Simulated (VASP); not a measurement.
# Cr (Im-3m) in VASP: further runs

One crystal, Cr, is run at these levels: PBEsol+U; tasks: single point, relaxation of cell and atoms.

All numbers are computed with VASP 6.6.1; they aren't measurements. Logs are shortened: lines on timing, memory, paths and dates and some standing lists are left out, and cuts for length are marked.

### Step 1. The structure

It takes space group Im-3m (No. 229, cubic). The conventional cell has a = 3.291 Å, b = 3.291 Å, c = 3.291 Å, α = 90.00°, β = 90.00°, γ = 90.00°. Around Cr (site symmetry m-3m) lie 8 Cr at 2.85 Å.

### Step 2. Single point, PBEsol+U, collinear spin, typed start

The input, INCAR:

```
SYSTEM = Cr
ALGO     = Fast           ! electronic algorithm
EDIFF    = 1E-6           ! SCF threshold, eV
ENCUT    = 520            ! plane-wave cutoff, eV
GGA      = PS             ! functional
ISIF     = 2              ! what is computed and relaxed
ISMEAR   = 0              ! smearing method
ISPIN    = 2              ! spin polarisation
LASPH    = .True.         ! aspherical terms in the spheres
LCHARG   = .False.        ! write CHGCAR
LDAU     = .True.         ! DFT+U
LDAUJ    = 0            
LDAUL    = 2              ! shell
LDAUPRINT= 1            
LDAUTYPE = 2            
LDAUU    = 3.7            ! U, eV
LMAXMIX  = 4              ! l up to which the mixer works
LORBIT   = 11             ! projections on sites
LREAL    = .False.        ! projectors in reciprocal space
LWAVE    = .False.        ! write WAVECAR
MAGMOM   = 3 -3           ! initial moments
NBANDS   = 23             ! bands
NELM     = 150            ! most SCF steps
PREC     = Accurate       ! precision mode
SIGMA    = 0.1            ! smearing width, eV
```

The input, KPOINTS:

```
k-points
0
Gamma
  12 12 12
  0 0 0
```

The input, POSCAR:

```
Cr
1.0
    3.2906450290      0.0000000000      0.0000000000
    0.0000000000      3.2906450290      0.0000000000
    0.0000000000      0.0000000000      3.2906450290
Cr
2
Direct
    0.0000000000      0.0000000000      0.0000000000
    0.5000000000      0.5000000000      0.5000000000
```

Potentials or basis: VASP PAW PBE potentials, release 64 (Cr_pv).

On the command line:

```
$ cat potpaw_PBE.64/Cr_pv/POTCAR > POTCAR
$ mpirun -np 1 vasp_std > vasp.out
```

OUTCAR:

```text
SYSTEM = Cr
   EDIFF = 1E-6
   ENCUT = 520
   GGA = PS
   ISIF = 2
   ISMEAR = 0
   ISPIN = 2
   LASPH = .True.
   LORBIT = 11
   LREAL = .False.
   NELM = 150
   PREC = Accurate

 ion  position               nearest neighbor table
   1  0.000  0.000  0.000-   2 2.85   2 2.85   2 2.85   2 2.85   2 2.85   2 2.85   2 2.85   2 2.85

   2  0.500  0.500  0.500-   1 2.85   1 2.85   1 2.85   1 2.85   1 2.85   1 2.85   1 2.85   1 2.85

  LATTYP: Found a simple cubic cell.
 ALAT       =     3.2906450290

  Lattice vectors:

 A1 = (   3.2906450290,   0.0000000000,   0.0000000000)
 A2 = (   0.0000000000,   3.2906450290,   0.0000000000)
 A3 = (   0.0000000000,   0.0000000000,   3.2906450290)

Analysis of symmetry for initial positions (statically):
=====================================================================
 Subroutine PRICEL returns following result:

  LATTYP: Found a body centered cubic cell.
 ALAT       =     3.2906450290
[... 12 lines left out ...]
 Subroutine GETGRP returns: Found 48 space group operations
 (whereof 48 operations were pure point group operations)
 out of a pool of 48 trial point group operations.

The static configuration has the point symmetry O_h .

Analysis of symmetry for dynamics (positions and initial velocities):
=====================================================================
 Subroutine PRICEL returns following result:

  LATTYP: Found a body centered cubic cell.
 ALAT       =     3.2906450290
[... 12 lines left out ...]
 Subroutine GETGRP returns: Found 48 space group operations
 (whereof 48 operations were pure point group operations)
 out of a pool of 48 trial point group operations.

The dynamic configuration has the point symmetry O_h .

Analysis of structural, dynamic, and magnetic symmetry:
=====================================================================
 Subroutine PRICEL returns following result:

  LATTYP: Found a body centered cubic cell.
 ALAT       =     3.2906450290
[... 12 lines left out ...]
 Subroutine GETGRP returns: Found 48 space group operations
 (whereof 48 operations were pure point group operations)
 out of a pool of 48 trial point group operations.

The overall configuration has the point symmetry O_h .

 Subroutine INISYM returns: Found 48 space group operations
 (whereof 48 operations are pure point group operations),
 and found     2 'primitive' translations

----------------------------------------------------------------------------------------

                                     Primitive cell

  volume of cell :      17.8161

  direct lattice vectors                    reciprocal lattice vectors
     1.645322515  1.645322515 -1.645322514     0.303891788  0.303891788  0.000000000
    -1.645322515  1.645322514  1.645322514    -0.000000000  0.303891788  0.303891788
     1.645322515 -1.645322514  1.645322515     0.303891788  0.000000000  0.303891788

  length of vectors
     2.849782190  2.849782190  2.849782190     0.429767887  0.429767887  0.429767887

  position of ions in fractional coordinates (direct lattice)
     0.000000000  0.000000000  0.000000000

  ion indices of the primitive-cell ions
   primitive index   ion index
                 1           1

[... 125 lines left out ...]
  0.0000  0.0000 -0.0000  0.8525  0.0000
  0.0000 -0.0000 -0.0000  0.0000  0.7192

spin component  2

  0.0366 -0.0000 -0.0000  0.0000 -0.0000
 -0.0000  0.0366  0.0000  0.0000 -0.0000
 -0.0000  0.0000  0.0230  0.0000  0.0000
  0.0000  0.0000  0.0000  0.0366 -0.0000
 -0.0000 -0.0000  0.0000 -0.0000  0.0230

 occupancies and eigenvectors

  o =  0.0230  v =  0.0000  0.0000  0.0000  0.0000  0.0000  0.0000  0.0000 -0.0375  0.0000  0.9993      0.0000  0.0000  0.0000  0.0000  0.0000  0.0000  0.0000  0.0000  0.0000  0.0000
  o =  0.0230  v =  0.0000  0.0000  0.0000  0.0000  0.0000  0.0000 -0.0000  0.9993  0.0000  0.0375      0.0000  0.0000  0.0000  0.0000  0.0000  0.0000  0.0000  0.0000  0.0000  0.0000
  o =  0.0366  v =  0.0000  0.0000  0.0000  0.0000  0.0000  0.0031  0.9843  0.0000  0.1764 -0.0000      0.0000  0.0000  0.0000  0.0000  0.0000  0.0000  0.0000  0.0000  0.0000  0.0000
  o =  0.0366  v =  0.0000  0.0000  0.0000  0.0000  0.0000 -0.0314 -0.1762 -0.0000  0.9839 -0.0000      0.0000  0.0000  0.0000  0.0000  0.0000  0.0000  0.0000  0.0000  0.0000  0.0000
  o =  0.0366  v =  0.0000  0.0000  0.0000  0.0000  0.0000 -0.9995  0.0086  0.0000 -0.0304  0.0000      0.0000  0.0000  0.0000  0.0000  0.0000  0.0000  0.0000  0.0000  0.0000  0.0000
  o =  0.7192  v =  0.0000  0.0000 -0.9998  0.0000  0.0192  0.0000  0.0000  0.0000  0.0000  0.0000      0.0000  0.0000  0.0000  0.0000  0.0000  0.0000  0.0000  0.0000  0.0000  0.0000
  o =  0.7192  v =  0.0000  0.0000  0.0192  0.0000  0.9998  0.0000  0.0000  0.0000  0.0000  0.0000      0.0000  0.0000  0.0000  0.0000  0.0000  0.0000  0.0000  0.0000  0.0000  0.0000
  o =  0.8525  v =  0.0000  0.8369  0.0000  0.5473 -0.0000  0.0000  0.0000  0.0000  0.0000  0.0000      0.0000  0.0000  0.0000  0.0000  0.0000  0.0000  0.0000  0.0000  0.0000  0.0000
  o =  0.8525  v =  0.0000 -0.5473  0.0000  0.8369  0.0000  0.0000  0.0000  0.0000  0.0000  0.0000      0.0000  0.0000  0.0000  0.0000  0.0000  0.0000  0.0000  0.0000  0.0000  0.0000
  o =  0.8525  v =  1.0000  0.0000  0.0000  0.0000  0.0000  0.0000  0.0000  0.0000  0.0000  0.0000      0.0000  0.0000  0.0000  0.0000  0.0000  0.0000  0.0000  0.0000  0.0000  0.0000

atom =   2  type =  1  l = 2

 onsite density matrix

spin component  1

  0.0366 -0.0000 -0.0000  0.0000 -0.0000
 -0.0000  0.0366 -0.0000  0.0000 -0.0000
 -0.0000 -0.0000  0.0230  0.0000  0.0000
  0.0000  0.0000  0.0000  0.0366 -0.0000
 -0.0000 -0.0000  0.0000 -0.0000  0.0230

spin component  2

  0.8525 -0.0000  0.0000  0.0000  0.0000
 -0.0000  0.8525 -0.0000  0.0000  0.0000
  0.0000 -0.0000  0.7192 -0.0000  0.0000
  0.0000  0.0000 -0.0000  0.8525  0.0000
  0.0000  0.0000  0.0000  0.0000  0.7192

 occupancies and eigenvectors

  o =  0.0230  v = -0.0000 -0.0000  0.0160 -0.0000 -0.9999  0.0000  0.0000  0.0000  0.0000  0.0000      0.0000  0.0000  0.0000  0.0000  0.0000  0.0000  0.0000  0.0000  0.0000  0.0000
  o =  0.0230  v =  0.0000  0.0000  0.9999 -0.0000  0.0160  0.0000  0.0000  0.0000  0.0000  0.0000      0.0000  0.0000  0.0000  0.0000  0.0000  0.0000  0.0000  0.0000  0.0000  0.0000
  o =  0.0366  v =  0.9942  0.0640 -0.0000 -0.0868 -0.0000  0.0000  0.0000  0.0000  0.0000  0.0000      0.0000  0.0000  0.0000  0.0000  0.0000  0.0000  0.0000  0.0000  0.0000  0.0000
  o =  0.0366  v = -0.1044  0.3681 -0.0000 -0.9239 -0.0000  0.0000  0.0000  0.0000  0.0000  0.0000      0.0000  0.0000  0.0000  0.0000  0.0000  0.0000  0.0000  0.0000  0.0000  0.0000
  o =  0.0366  v =  0.0272 -0.9276  0.0000 -0.3726  0.0000  0.0000  0.0000  0.0000  0.0000  0.0000      0.0000  0.0000  0.0000  0.0000  0.0000  0.0000  0.0000  0.0000  0.0000  0.0000
  o =  0.7192  v =  0.0000  0.0000  0.0000  0.0000  0.0000  0.0000 -0.0000  1.0000  0.0000 -0.0100      0.0000  0.0000  0.0000  0.0000  0.0000  0.0000  0.0000  0.0000  0.0000  0.0000
  o =  0.7192  v =  0.0000  0.0000  0.0000  0.0000  0.0000  0.0000 -0.0000  0.0100  0.0000  1.0000      0.0000  0.0000  0.0000  0.0000  0.0000  0.0000  0.0000  0.0000  0.0000  0.0000
  o =  0.8525  v =  0.0000  0.0000  0.0000  0.0000  0.0000  0.0000  0.5409 -0.0000  0.8411  0.0000      0.0000  0.0000  0.0000  0.0000  0.0000  0.0000  0.0000  0.0000  0.0000  0.0000
  o =  0.8525  v =  0.0000  0.0000  0.0000  0.0000  0.0000  0.0000 -0.8411 -0.0000  0.5409 -0.0000      0.0000  0.0000  0.0000  0.0000  0.0000  0.0000  0.0000  0.0000  0.0000  0.0000
  o =  0.8525  v =  0.0000  0.0000  0.0000  0.0000  0.0000  1.0000  0.0000  0.0000  0.0000  0.0000      0.0000  0.0000  0.0000  0.0000  0.0000  0.0000  0.0000  0.0000  0.0000  0.0000

 number of electron      23.9999959 magnetization      -0.0000000

 Free energy of the ion-electron system (eV)
  ---------------------------------------------------
  ext. energy  EPLUGINS =         0.00000000
  ---------------------------------------------------
  free energy    TOTEN  =       -14.44201470 eV

  energy without entropy =      -14.43107580  energy(sigma->0) =      -14.43654525

 E-fermi :   6.3639     XC(G=0): -11.1843

 val. band max:        6.3600204434   @ k =   0.5000   0.0000   0.0000
 cond. band min:       6.3776638545   @ k =   0.5000   0.4167   0.0000
 fundamental gap:      0.0176434112
 Fermi energy:         6.3638682033

 spin component 1

 k-point     1 :       0.0000    0.0000    0.0000
  band No.  band energies     occupation
      1     -37.1004      1.00000
      2     -37.1004      1.00000
      3     -37.1004      1.00000
      4     -33.3094      1.00000
      5     -33.3094      1.00000
      6     -33.3094      1.00000
[... 1241 lines left out ...]
     22      18.1254      0.00000
     23      19.3538      0.00000

 [... further k-points ...]

------------------------ aborting loop because EDIFF is reached ----------------------------------------

  FORCE on cell =-STRESS in cart. coord.  units (eV):
  Direction    XX          YY          ZZ          XY          YZ          ZX
  --------------------------------------------------------------------------------------
  -------------------------------------------------------------------------------------
  Total       -1.4357616     -1.4357616     -1.4357616     -0.0000000      0.0000000     -0.0000000
  in kB      -64.5579619    -64.5579619    -64.5579619     -0.0000000      0.0000000     -0.0000000
  external PRESSURE =     -64.5579619 kB  Pullay stress =       0.0000000 kB

 VOLUME and BASIS-vectors are now :
 -----------------------------------------------------------------------------
  energy-cutoff  :      520.00
  volume of cell :       35.63
      direct lattice vectors                 reciprocal lattice vectors
     3.290645029  0.000000000  0.000000000     0.303891788  0.000000000  0.000000000
     0.000000000  3.290645029  0.000000000     0.000000000  0.303891788  0.000000000
     0.000000000  0.000000000  3.290645029     0.000000000  0.000000000  0.303891788

 POSITION                                       TOTAL-FORCE (eV/Angst)
 -----------------------------------------------------------------------------------
      0.00000      0.00000      0.00000        -0.000000     -0.000000     -0.000000
      1.64532      1.64532      1.64532         0.000000      0.000000      0.000000
 -----------------------------------------------------------------------------------
    total drift:                                0.000000      0.000000     -0.000000

  FREE ENERGIE OF THE ION-ELECTRON SYSTEM (eV)
  ---------------------------------------------------
  free  energy   TOTEN  =       -14.4420147035 eV

  energy  without entropy=      -14.4310757982  energy(sigma->0) =      -14.43654525

 total charge

# of ion       s       p       d       tot
------------------------------------------
    1        0.294   6.166   4.130  10.590
    2        0.294   6.166   4.130  10.590
--------------------------------------------------
tot          0.587  12.332   8.261  21.180

 magnetization (x)

# of ion       s       p       d       tot
------------------------------------------
    1        0.049   0.018   3.825   3.892
    2       -0.049  -0.018  -3.825  -3.892
--------------------------------------------------
tot          0.000   0.000   0.000   0.000
```

It took 37 s on 1 thread of Intel Xeon 6975P-C (Granite Rapids), shared host; peak memory 0.21 GiB.

What came out:

| Property | Result |
| --- | --- |
| Free energy | -14.4420 eV |
| Pressure | -6.5 GPa |
| Band gap on the k mesh | none (metal or under the smearing width) |
| Net moment | 0.00 μB per cell |
| Site moments | Cr +3.89, -3.89 μB |
| Valence electrons inside the program's atomic spheres | Cr 10.59 |

Levels at points of the mesh, in eV from the Fermi level:
Spin up:
| k point | band 8 | band 9 | band 10 | band 11 | band 12 | band 13 | band 14 | band 15 | band 16 | band 17 |
| --- | --- | --- | --- | --- | --- | --- | --- | --- | --- | --- |
| (0.00, 0.00, 0.00) | -2.84 | -2.84 | -1.72 | -1.72 | -1.72 | 3.22 | 3.22 | 5.05 | 5.05 | 5.05 |
| (0.50, 0.00, 0.00) | -2.91 | -2.35 | -2.12 | -2.12 | -1.59 | 0.00 | 2.63 | 3.53 | 3.53 | 4.85 |
| (0.50, 0.50, 0.00) | -2.91 | -2.25 | -2.25 | -0.66 | 0.12 | 0.12 | 0.91 | 3.15 | 4.70 | 4.70 |
| (0.50, 0.50, 0.50) | -3.03 | -3.03 | -0.63 | -0.63 | 0.64 | 0.64 | 0.64 | 5.44 | 5.44 | 6.39 |
Spin down:
| k point | band 9 | band 10 | band 11 | band 12 | band 13 | band 14 | band 15 | band 16 |
| --- | --- | --- | --- | --- | --- | --- | --- | --- |
| (0.00, 0.00, 0.00) | -2.84 | -1.72 | -1.72 | -1.72 | 3.22 | 3.22 | 5.05 | 5.05 |
| (0.50, 0.00, 0.00) | -2.35 | -2.12 | -2.12 | -1.59 | 0.00 | 2.63 | 3.53 | 3.53 |
| (0.50, 0.50, 0.00) | -2.25 | -2.25 | -0.66 | 0.12 | 0.12 | 0.91 | 3.15 | 4.70 |
| (0.50, 0.50, 0.50) | -3.03 | -0.63 | -0.63 | 0.64 | 0.64 | 0.64 | 5.44 | 5.44 |

Eigenvalues of the final occupation matrices:
```
    site  spin  trace               eigenvalues
site 1 d     1   4.00  0.72 0.72 0.85 0.85 0.85
site 1 d     2   0.16  0.02 0.02 0.04 0.04 0.04
site 2 d     1   0.16  0.02 0.02 0.04 0.04 0.04
site 2 d     2   4.00  0.72 0.72 0.85 0.85 0.85
```

Caveat: the PAW data sets were made with another functional, which shifts forces and pressure a little; the U is typed as a test and isn't derived for this compound. The state reached can hang on the start; a lower one may exist.

### Step 3. Relaxation of cell and atoms, PBEsol+U, collinear spin, typed start

This run uses another cell than the first one, of 13.08 Å³/atom, 0.734 times its volume.

The input, INCAR:

```
SYSTEM = Cr
PREC = Accurate
ENCUT = 600
EDIFF = 1E-6
ISMEAR = 0
SIGMA = 0.1
LREAL = .False.
LASPH = .True.
NELM = 150
ALGO = Normal
ISIF = 3
LWAVE = .False.
LCHARG = .False.
ISPIN = 2
MAGMOM = 3 -3
LORBIT = 11
LMAXMIX = 4
LDAU = .True.
LDAUTYPE = 2
LDAUL = 2
LDAUU = 3.7
LDAUJ = 0
LDAUPRINT = 1
GGA = PS
IBRION = 2
NSW = 80
EDIFFG = -0.005
```

The input, KPOINTS:

```
regular mesh
0
Gamma
  12 12 12
  0 0 0
```

The input, POSCAR:

```
Cr
1.0
    2.9688993551      0.0000000000      0.0000000000
    0.0000000000      2.9688993551      0.0000000000
    0.0000000000      0.0000000000      2.9688993551
Cr
2
Direct
    0.0000000000      0.0000000000      0.0000000000
    0.5000000000      0.5000000000      0.5000000000
```

Potentials or basis: VASP PAW PBE potentials, release 64 (Cr_pv).

On the command line:

```
$ cat potpaw_PBE.64/Cr_pv/POTCAR > POTCAR
$ mpirun -np 1 vasp_std > vasp.out
```

Wall time 83 s (1 thread of Intel Xeon 6975P-C (Granite Rapids), shared host); peak memory 0.2 GiB.

The run converged. Its results:

* Free energy: -14.5295 eV
* Relaxed volume: 15.79 Å³/atom
* Relaxed cell: a = 3.161 Å, b = 3.161 Å, c = 3.161 Å, α = 90.00°, β = 90.00°, γ = 90.00°
* Space group after relaxing (to 0.05 Å): Im-3m (No. 229)
* Energy gained by relaxing: 129.5 meV/atom
* Ionic steps: 4
* Pressure after relaxing: 0.0 GPa
* Band gap on the k mesh: none (metal or under the smearing width)
* Net moment: 0.00 μB per cell
* Site moments: Cr +3.74, -3.74 μB
* Valence electrons inside the program's atomic spheres: Cr 10.67

Step by step:
```
step  energy change (eV)  largest force (eV/Å)  pressure (GPa)  volume (Å³)
   1              0.0000                0.0000           19.33        26.17
   2             -0.2522                0.0000           -2.07        32.61
   3             -0.2587                0.0000            0.48        31.35
   4             -0.2590                0.0000           -0.05        31.58
```

Final structure:
```cif
data_structure
_symmetry_space_group_name_H-M 'P 1'
_symmetry_Int_Tables_number 1
_cell_length_a 3.1609
_cell_length_b 3.1609
_cell_length_c 3.1609
_cell_angle_alpha 90.000
_cell_angle_beta 90.000
_cell_angle_gamma 90.000
_cell_volume 31.58
loop_
_atom_site_label
_atom_site_type_symbol
_atom_site_fract_x
_atom_site_fract_y
_atom_site_fract_z
_atom_site_occupancy
Cr1 Cr 0.00000 0.00000 0.00000 1
Cr2 Cr 0.50000 0.50000 0.50000 1
```

Levels at points of the mesh, in eV from the Fermi level:
Spin up:
```csv
k point,band 8,band 9,band 10,band 11,band 12,band 13,band 14,band 15,band 16
"(0.00, 0.00, 0.00)",-3.35,-3.35,-2.00,-2.00,-2.00,2.87,2.87,4.72,4.72
"(0.50, 0.00, 0.00)",-3.30,-2.71,-2.45,-2.45,-1.82,0.12,2.03,3.10,3.10
"(0.50, 0.50, 0.00)",-3.40,-2.66,-2.66,-0.67,0.03,0.03,0.88,2.96,4.41
"(0.50, 0.50, 0.50)",-3.51,-3.51,-0.63,-0.63,0.19,0.19,0.19,5.13,5.13
```
Spin down:
```
           k point  band 8  band 9  band 10  band 11  band 12  band 13  band 14  band 15  band 16
(0.00, 0.00, 0.00)   -3.35   -3.35    -2.00    -2.00    -2.00     2.87     2.87     4.72     4.72
(0.50, 0.00, 0.00)   -3.30   -2.71    -2.45    -2.45    -1.82     0.12     2.03     3.10     3.10
(0.50, 0.50, 0.00)   -3.40   -2.66    -2.66    -0.67     0.03     0.03     0.88     2.96     4.41
(0.50, 0.50, 0.50)   -3.51   -3.51    -0.63    -0.63     0.19     0.19     0.19     5.13     5.13
```

Eigenvalues of the final occupation matrices:
| site | spin | trace | eigenvalues |
| --- | --- | --- | --- |
| site 1 d | 1 | 3.92 | 0.68 0.68 0.85 0.85 0.85 |
| site 1 d | 2 | 0.23 | 0.03 0.03 0.05 0.05 0.05 |
| site 2 d | 1 | 0.23 | 0.03 0.03 0.05 0.05 0.05 |
| site 2 d | 2 | 3.92 | 0.68 0.68 0.85 0.85 0.85 |

Caveat: the volume moved by over 15 % at a fixed basis, so the end points are rough; the PAW data sets were made with another functional, which shifts forces and pressure a little; the U is typed as a test and isn't derived for this compound. The state reached can hang on the start; a lower one may exist.
